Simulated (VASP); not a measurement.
**BaF2 (Frankdicksonite): lattice, stiffness and zone-centre modes**

What lattice, stiffness and vibrations does BaF2 (Frankdicksonite) have at one level of theory? The starting structure is a measured crystal structure from the Crystallography Open Database. All runs use LDA.

Calculated with VASP 6.6.1; Kohn-Sham DFT with plane waves and PAW; LDA.

### 1. Starting point

It takes space group Fm-3m (No. 225, cubic). The conventional cell has a = 6.200 Å, b = 6.200 Å, c = 6.200 Å, α = 90.00°, β = 90.00°, γ = 90.00°. Nearest to Ba lie 8 F at 2.68 Å. Nearest to F lie 4 Ba at 2.68 Å. Farther neighbours and most contacts between anions are not listed.

Structure file:

```cif
data_structure
_symmetry_space_group_name_H-M 'Fm-3m'
_symmetry_Int_Tables_number 225
_cell_length_a 6.2001
_cell_length_b 6.2001
_cell_length_c 6.2001
_cell_angle_alpha 90.000
_cell_angle_beta 90.000
_cell_angle_gamma 90.000
_cell_volume 238.34
loop_
_atom_site_label
_atom_site_type_symbol
_atom_site_symmetry_multiplicity
_atom_site_Wyckoff_symbol
_atom_site_fract_x
_atom_site_fract_y
_atom_site_fract_z
_atom_site_occupancy
Ba1 Ba 4 a 0.00000 0.00000 0.00000 1
F1 F 8 c 0.25000 0.25000 0.75000 1
```

### 2. Relaxation

This run starts from the cell of an earlier relaxation, which isn't shown; the restart sets up the plane waves anew.

Contents of INCAR:

```
SYSTEM = BaF2
PREC = Accurate
ENCUT = 560
EDIFF = 1E-07
NELM = 100
ISMEAR = 0
SIGMA = 0.03
LREAL = .FALSE.
ALGO = Normal
GGA = CA
NBANDS = 18
LORBIT = 11
LWAVE = .FALSE.
LCHARG = .FALSE.
KPAR = 4
IBRION = 2
NSW = 50
ISIF = 3
EDIFFG = -0.002
```

Contents of POSCAR:

```
BaF2
1.0
    0.0000000000      3.0449582385      3.0449582385
    3.0449582385      0.0000000000      3.0449582385
    3.0449582385      3.0449582385      0.0000000000
Ba F
1 2
Direct
    0.0000000000      0.0000000000      0.0000000000
    0.7500000000      0.7500000000      0.7500000000
    0.2500000000      0.2500000000      0.2500000000
```

Contents of KPOINTS:

```
Automatic mesh
0
Gamma
6 6 6
0 0 0
```

PAW data sets: Ba_sv and F (LDA family, release 64).

Command:

```bash
$ mpirun -np 4 vasp_std
```

What it wrote:

```text
[banner, memory and clock lines left out]
running    4 mpi-ranks, on    1 nodes
 distrk:  each k-point on    1 cores,    4 groups
 distr:  one band on    1 cores,    1 groups

 POSCAR found type information on POSCAR BaF
 POSCAR found :  2 types and       3 ions
 LDA part: xc-table for (Slater(with rela. corr.)+CA(PZ))
 , standard interpolation
 POSCAR, INCAR and KPOINTS ok, starting setup
 FFT: planning ... GRIDC
 FFT: planning ... GRID_SOFT
 FFT: planning ... GRID
 WAVECAR not read
 entering main loop
       N       E                     dE             d eps       ncg     rms          rms(c)
DAV:   1     0.146669230197E+03    0.14667E+03   -0.13932E+04   576   0.134E+03
DAV:   2    -0.137390573624E+02   -0.16041E+03   -0.15337E+03   726   0.275E+02
DAV:   3    -0.202257482275E+02   -0.64867E+01   -0.64679E+01   716   0.577E+01
DAV:   4    -0.203382835429E+02   -0.11254E+00   -0.11247E+00   736   0.684E+00
DAV:   5    -0.203415013865E+02   -0.32178E-02   -0.32175E-02   730   0.883E-01    0.861E+00
DAV:   6    -0.187066095391E+02    0.16349E+01   -0.72985E+00   594   0.218E+01    0.474E+00
DAV:   7    -0.186574343000E+02    0.49175E-01   -0.31775E-01   628   0.427E+00    0.237E+00
DAV:   8    -0.186258270548E+02    0.31607E-01   -0.53604E-02   654   0.228E+00    0.317E-01
DAV:   9    -0.186265971990E+02   -0.77014E-03   -0.97357E-03   734   0.623E-01    0.121E-01
DAV:  10    -0.186274574077E+02   -0.86021E-03   -0.16073E-03   600   0.293E-01    0.514E-02
DAV:  11    -0.186274080746E+02    0.49333E-04   -0.33337E-04   658   0.134E-01    0.199E-02
DAV:  12    -0.186274137594E+02   -0.56848E-05   -0.60861E-05   646   0.541E-02    0.126E-02
DAV:  13    -0.186274096170E+02    0.41425E-05   -0.17991E-05   658   0.294E-02    0.156E-03
DAV:  14    -0.186274096385E+02   -0.21500E-07   -0.38005E-07   672   0.508E-03
   1 F= -.18627410E+02 E0= -.18627410E+02  d E =-.186274E+02
 curvature:   0.00 expect dE= 0.000E+00 dE for cont linesearch  0.000E+00
 trial: gam= 0.00000 g(F)=  0.224E-50 g(S)=  0.153E-06 ort = 0.000E+00 (trialstep = 0.100E+01)
 search vector abs. value=  0.153E-06
 reached required accuracy - stopping structural energy minimisation
```

Elapsed: 7.6 s, on 4 MPI ranks of AMD EPYC 7R43, shared host; peak memory 0.58 GiB; 28 s of CPU time.

The logs omit lines about the potential files and the build; timing stands in the text.

Parts of OUTCAR (step 2):

```text
ion  position               nearest neighbor table
   1  0.000  0.000  0.000-   2 2.64   3 2.64   2 2.64   2 2.64   2 2.64   3 2.64   3 2.64   3 2.64

  LATTYP: Found a face centered cubic cell.
 ALAT       =     6.0899164770

 Subroutine GETGRP returns: Found 48 space group operations
 (whereof 48 operations were pure point group operations)

The static configuration has the point symmetry O_h .

 Found     16 irreducible k-points:

   k-points           NKPTS =     16   k-points in BZ     NKDIM =     16   number of bands    NBANDS=     18

   dimension x,y,z NGX =    36 NGY =   36 NGZ =   36
   dimension x,y,z NGXF=    72 NGYF=   72 NGZF=   72

   ENCUT  =  560.0 eV  41.16 Ry    6.42 a.u.   8.31  8.31  8.31*2*pi/ulx,y,z

   NELECT =      24.0000    total number of electrons

 k-points in reciprocal lattice and weights: Automatic mesh
   0.00000000  0.00000000  0.00000000       0.005
   0.16666667  0.00000000  0.00000000       0.037
   0.33333333  0.00000000  0.00000000       0.037
   0.50000000  0.00000000  0.00000000       0.019
   0.16666667  0.16666667  0.00000000       0.028
   0.33333333  0.16666667  0.00000000       0.111
   0.50000000  0.16666667  0.00000000       0.111
  -0.33333333  0.16666667  0.00000000       0.111
  -0.16666667  0.16666667  0.00000000       0.056
[...]
-0.33333333  0.33333333  0.16666667       0.111
  -0.33333333  0.50000000  0.16666667       0.056

 average (electrostatic) potential at core
       1 -35.9553       2 -77.3596       3 -77.3596

 E-fermi :  -2.1065

 k-point     1 :       0.0000    0.0000    0.0000
  band No.  band energies     occupation
    ...
      8      -3.9606      2.00000
      9      -3.9606      2.00000
     10      -2.3464      2.00000
     11      -2.3464      2.00000
     12      -2.3464      2.00000
     13       4.3795      0.00000
     14       7.0284      0.00000
     15       7.0284      0.00000
     16       9.5200      0.00000
     17       9.5200      0.00000
    ...

 k-point     2 :       0.1667    0.0000    0.0000
  band No.  band energies     occupation
    ...
      8      -3.8308      2.00000
      9      -3.6237      2.00000
     10      -2.5513      2.00000
     11      -2.3803      2.00000
     12      -2.3803      2.00000
     13       5.0099      0.00000
     14       7.0128      0.00000
     15       7.0128      0.00000
     16       9.1809      0.00000
     17       9.5439      0.00000
    ...

 k-point     3 :       0.3333    0.0000    0.0000
  band No.  band energies     occupation
    ...
      8      -3.6033      2.00000
      9      -2.9757      2.00000
     10      -2.8386      2.00000
     11      -2.4097      2.00000
     12      -2.4097      2.00000
     13       6.1623      0.00000
     14       7.0147      0.00000
     15       7.0147      0.00000
     16       8.3652      0.00000
     17       9.6367      0.00000
    ...

  Total        0.0017784      0.0017784      0.0017784      0.0000000      0.0000000      0.0000000
  in kB        0.0504635      0.0504635      0.0504635      0.0000000      0.0000000      0.0000000
  external PRESSURE =       0.0504635 kB  Pullay stress =       0.0000000 kB

  energy-cutoff  :      560.00
  volume of cell :       56.46
      direct lattice vectors                 reciprocal lattice vectors
     0.000000000  3.044958239  3.044958239    -0.164205865  0.164205865  0.164205865
     3.044958239  0.000000000  3.044958239     0.164205865 -0.164205865  0.164205865
     3.044958239  3.044958239  0.000000000     0.164205865  0.164205865 -0.164205865

 POSITION                                       TOTAL-FORCE (eV/Angst)
 -----------------------------------------------------------------------------------
      0.00000      0.00000      0.00000        -0.000000     -0.000000      0.000000
      4.56744      4.56744      4.56744        -0.000000     -0.000000      0.000000
      1.52248      1.52248      1.52248         0.000000      0.000000     -0.000000
 -----------------------------------------------------------------------------------
    total drift:                                0.000000      0.000000      0.000000

  FREE ENERGIE OF THE ION-ELECTRON SYSTEM (eV)
  ---------------------------------------------------
  free  energy   TOTEN  =       -18.6274096385 eV

  energy  without entropy=      -18.6274096385  energy(sigma->0) =      -18.62740964

 reached required accuracy - stopping structural energy minimisation

 total charge
# of ion       s       p       d       tot
------------------------------------------
    1        1.999   5.639   0.267   7.906
    2        1.724   4.345   0.000   6.069
    3        1.724   4.345   0.000   6.069
--------------------------------------------------
tot          5.448  14.329   0.267  20.044

[... 3 further parts left out ...]
```

CONTCAR:

```
BaF2
   1.00000000000000
     0.0000000000000000    3.0449582385000000    3.0449582385000000
     3.0449582385000000    0.0000000000000000    3.0449582385000000
     3.0449582385000000    3.0449582385000000    0.0000000000000000
  Ba              F
     1     2
Direct
     0.0000000000000000    0.0000000000000000    0.0000000000000000
     0.7500000000000000    0.7500000000000000    0.7500000000000000
     0.2500000000000000    0.2500000000000000    0.2500000000000000
```

The run keeps the 48 symmetry operations of its start, so it cannot find a distortion of lower symmetry.

The relaxed cell holds 18.821 Å³ an atom, with a = 6.090 Å (-1.8 % against the database cell). Pressures at 0.985 and 1.015 times this volume, from two more relaxations that aren't shown, give a bulk modulus of 71.4 GPa.

### 3. Elastic constants

Contents of INCAR:

```
SYSTEM = BaF2
PREC = Accurate
ENCUT = 800
EDIFF = 1E-08
NELM = 100
ISMEAR = 0
SIGMA = 0.03
LREAL = .FALSE.
ALGO = Normal
GGA = CA
NBANDS = 18
LORBIT = 11
LWAVE = .FALSE.
LCHARG = .FALSE.
KPAR = 4
IBRION = 6
NFREE = 2
POTIM = 0.015
ISIF = 3
NSW = 1
```

POSCAR is that of step 2.

Contents of KPOINTS:

```
Automatic mesh
0
Gamma
8 8 8
0 0 0
```

Command:

```bash
$ mpirun -np 4 vasp_std
```

What it wrote:

```text
[... set-up lines as in an earlier step ...]
 entering main loop
       N       E                     dE             d eps       ncg     rms          rms(c)
DAV:   1     0.184981070845E+03    0.18498E+03   -0.17000E+04  1044   0.178E+03
DAV:   2    -0.110432954280E+02   -0.19602E+03   -0.18896E+03  1316   0.320E+02
DAV:   3    -0.201378297848E+02   -0.90945E+01   -0.90662E+01  1298   0.697E+01
DAV:   4    -0.203416024999E+02   -0.20377E+00   -0.20369E+00  1390   0.929E+00
[...]
DAV:  13    -0.186373130245E+02    0.35045E-05   -0.15234E-05  1296   0.262E-02    0.188E-03
DAV:  14    -0.186373130317E+02   -0.71736E-08   -0.33332E-07  1240   0.490E-03    0.121E-03
DAV:  15    -0.186373130268E+02    0.48544E-08   -0.34648E-08  1134   0.138E-03
   1 F= -.18637313E+02 E0= -.18637313E+02  d E =-.158196E-15
[... from here on, the cycles between the ionic steps are left out ...]
   2 F= -.18633376E+02 E0= -.18633376E+02  d E =-.174581E-21
   3 F= -.18632825E+02 E0= -.18632825E+02  d E =-.253754E-12
   4 F= -.18633376E+02 E0= -.18633376E+02  d E =-.297709E-21
   5 F= -.18632825E+02 E0= -.18632825E+02  d E =-.354991E-12
   6 F= -.18633376E+02 E0= -.18633376E+02  d E =-.312442E-21
   7 F= -.18632825E+02 E0= -.18632825E+02  d E =-.248479E-12
   8 F= -.18635485E+02 E0= -.18635485E+02  d E =-.163242E-14
   9 F= -.18635486E+02 E0= -.18635486E+02  d E =-.141603E-14
  10 F= -.18635486E+02 E0= -.18635486E+02  d E =-.162381E-14
  11 F= -.18635486E+02 E0= -.18635486E+02  d E =-.109223E-14
  12 F= -.18635485E+02 E0= -.18635485E+02  d E =-.164872E-14
  13 F= -.18635486E+02 E0= -.18635486E+02  d E =-.166232E-14
  14 F= -.18636792E+02 E0= -.18636792E+02  d E =-.327071E-14
  15 F= -.18636792E+02 E0= -.18636792E+02  d E =-.323857E-14
  16 F= -.18636913E+02 E0= -.18636913E+02  d E =-.316176E-14
  17 F= -.18636913E+02 E0= -.18636913E+02  d E =-.311958E-14
 Finite differences progress:
  Degree of freedom:   8/  8
  Displacement:        2/  2
  Total:              16/ 16
```

Elapsed: 11 min, on 4 MPI ranks; peak memory 2.1 GiB.

Parts of OUTCAR (step 3):

```text
  Total        0.0164391      0.0165932      0.0165932      0.0000000     -0.0562906      0.0000000
  in kB        0.4664601      0.4708323      0.4708323      0.0000000     -1.5972475      0.0000000
  external PRESSURE =       0.4693749 kB  Pullay stress =       0.0000000 kB

 POSITION                                       TOTAL-FORCE (eV/Angst)
 -----------------------------------------------------------------------------------
      0.00000      0.00000      0.00000        -0.034826      0.000000      0.000000
      4.55244      4.56744      4.56744         0.053242     -0.000000     -0.000000
      1.52248      1.52248      1.52248        -0.018416      0.000000      0.000000
 -----------------------------------------------------------------------------------
    total drift:                                0.000298     -0.000000     -0.000000

  FREE ENERGIE OF THE ION-ELECTRON SYSTEM (eV)
  ---------------------------------------------------
  free  energy   TOTEN  =       -18.6369129229 eV

  energy  without entropy=      -18.6369129229  energy(sigma->0) =      -18.63691292

[... 3 further parts left out ...]
[key lines of the parts left out:]
E-fermi :  -2.0754
```

The last energy, forces and stress in OUTCAR belong to the last displaced cell, not to that of POSCAR.

The elastic tensor has C11 = 106.1, C12 = 54.8, C44 = 29.6 GPa; its Hill averages are a bulk modulus of 71.9 and a shear modulus of 28.0 GPa.

### 4. Modes of the relaxed cell

Contents of INCAR:

```
SYSTEM = BaF2
PREC = Accurate
ENCUT = 560
EDIFF = 1E-08
NELM = 100
ISMEAR = 0
SIGMA = 0.03
LREAL = .FALSE.
ALGO = Normal
GGA = CA
NBANDS = 18
LORBIT = 11
LWAVE = .FALSE.
LCHARG = .FALSE.
KPAR = 4
IBRION = 8
LEPSILON = .TRUE.
LPEAD = .TRUE.
ISIF = 2
```

POSCAR is that of step 3.

Contents of KPOINTS:

```
Automatic mesh
0
Gamma
12 12 12
0 0 0
```

Command:

```bash
$ mpirun -np 4 vasp_std
```

What it wrote:

```text
[... set-up lines as in an earlier step ...]
 entering main loop
       N       E                     dE             d eps       ncg     rms          rms(c)
DAV:   1     0.152365409585E+03    0.15237E+03   -0.13787E+04  2592   0.133E+03
DAV:   2    -0.127834865491E+02   -0.16515E+03   -0.15890E+03  3226   0.281E+02
DAV:   3    -0.202006823908E+02   -0.74172E+01   -0.73934E+01  3248   0.610E+01
DAV:   4    -0.203367174926E+02   -0.13604E+00   -0.13594E+00  3346   0.755E+00
[...]
DAV:  13    -0.186274204596E+02    0.37259E-05   -0.16213E-05  3158   0.274E-02    0.181E-03
DAV:  14    -0.186274204702E+02   -0.10631E-07   -0.36717E-07  3048   0.494E-03    0.128E-03
DAV:  15    -0.186274204664E+02    0.38153E-08   -0.32514E-08  2956   0.129E-03
   1 F= -.18627420E+02 E0= -.18627420E+02  d E =-.264210E-16
 Linear response reoptimize wavefunctions to high precision
DAV:   1    -0.186274204663E+02    0.90040E-10   -0.15499E-09  2214   0.302E-04
DAV:   2    -0.186274204663E+02    0.38654E-10   -0.10858E-10  1428   0.650E-05
 Linear response to external field (no local field effect), progress :
[...]
RMM:  14    -0.195075471029E+00   -0.87490E-09    0.57197E-08  8085   0.209E-05    0.764E-08
 first order change of Fermi-energy   0.34012E-01
 force on displaced ion       1 direction 1 :  -4.648   0.000   0.000
 Born effective charge ion    1 direction 1 :   2.601   0.000   0.000
 Linear response progress:
  Degree of freedom:   2/  2
       N       E                     dE             d eps       ncg     rms          rms(c)
RMM:   1    -0.529473490110E+00   -0.52947E+00    0.58204E-01 19507   0.458E+00
RMM:   2    -0.526428486852E+00    0.30450E-02   -0.72449E-03 15645   0.584E-01    0.862E-02
RMM:   3    -0.527639486502E+00   -0.12110E-02   -0.10994E-03 18995   0.163E-01    0.472E-02
RMM:   4    -0.529219727964E+00   -0.15802E-02   -0.42206E-04 16872   0.116E-01    0.913E-03
[...]
RMM:  10    -0.529185574479E+00   -0.31100E-06   -0.41327E-07 25844   0.184E-04    0.161E-05
RMM:  11    -0.529185545047E+00    0.29432E-07   -0.76812E-08 25819   0.720E-05    0.899E-06
RMM:  12    -0.529185552673E+00   -0.76261E-08   -0.50744E-08 24887   0.410E-05    0.216E-06
 first order change of Fermi-energy   0.32612E-01
 force on displaced ion       2 direction 1 :  -3.524   0.000   0.000
 Born effective charge ion    2 direction 1 :  -1.301   0.000   0.000
 Born effective charges drift removed
 Linear response finished
```

Wall time 10 min (4 MPI ranks); peak memory 3.8 GiB.

Parts of OUTCAR (step 4):

```text
  Total       -0.0006873     -0.0006873     -0.0006873      0.0000000      0.0000000     -0.0000000
  in kB       -0.0195011     -0.0195011     -0.0195011      0.0000000      0.0000000     -0.0000000
  external PRESSURE =      -0.0195011 kB  Pullay stress =       0.0000000 kB

 POSITION                                       TOTAL-FORCE (eV/Angst)
 -----------------------------------------------------------------------------------
      0.00000      0.00000      0.00000         0.000000     -0.000000      0.000000
      4.56744      4.56744      4.56744         0.000000      0.000000      0.000000
      1.52248      1.52248      1.52248        -0.000000     -0.000000     -0.000000
 -----------------------------------------------------------------------------------
    total drift:                                0.000000      0.000000      0.000000

 MACROSCOPIC STATIC DIELECTRIC TENSOR (including local field effects in DFT)
 ------------------------------------------------------
           2.442115     0.000000    -0.000000
           0.000000     2.442115     0.000000
           0.000000     0.000000     2.442115
 ------------------------------------------------------

 MACROSCOPIC STATIC DIELECTRIC TENSOR IONIC CONTRIBUTION
 ------------------------------------------------------
           4.674313    -0.000000    -0.000000
          -0.000000     4.674313     0.000000
          -0.000000     0.000000     4.674313
 ------------------------------------------------------

[... 1 part as in an earlier step ...]

[... 1 further part left out ...]
```

The log as kept lacks single lines of electronic cycles.

The zone-centre modes at 18.821 Å³ an atom are T2g 260.4, T1u 205.6 cm⁻¹.

[end of part 1 of 2]

[Lines on the potential files, build, host, timing and source positions are cut from VASP's logs without a mark.]

[Logs are printed without paths, hosts, clocks, repeated set-up lines and the standing remarks that a program may print on its own settings, such as how far it seeks lower states.]

[Hosts, paths, dates, database ids (printed as entryN), source tags and the programs' standing remarks are cut or masked in the printed files.]
